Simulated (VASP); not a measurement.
ScPd, 2 atoms in the cell. The typed cell holds 2 atoms: a = 3.283 Å, b = 3.283 Å, c = 3.283 Å, α = 90.00°, β = 90.00°, γ = 90.00°.  The cell isn't the ideal one: atoms moved at random, drawn with an rms of 0.05 Å.

```yaml
Program: VASP 6.6.1
Task: single point
Functional: PBE
Potentials_or_basis: VASP PAW PBE potentials, release 64 (Pd, Sc_sv)
Cutoff: 520 eV
k_mesh: 8 × 8 × 8
Occupations: fermi-dirac, width 0.05 eV
Spin: no spin polarisation
Further_INCAR_settings: ALGO = Normal; EDIFF = 1e-07; NBANDS = 18
```

Potentials or basis: VASP PAW PBE potentials, release 64 (Pd, Sc_sv).

Run with:

```sh
$ cat potpaw_PBE.64/Pd/POTCAR potpaw_PBE.64/Sc_sv/POTCAR > POTCAR
$ mpirun -np 1 vasp_std > vasp.out
```

Hardware: 1 thread of Intel(R) Xeon(R) Platinum 8559C (Emerald Rapids), with other jobs on the host.

Problem. How long does it take, and how much memory?

Solution. Run time: 73 s on 1 thread of Intel(R) Xeon(R) Platinum 8559C (Emerald Rapids) (shared host), peak memory 0.27 GiB. Counts: scf iterations 15, k points 260.
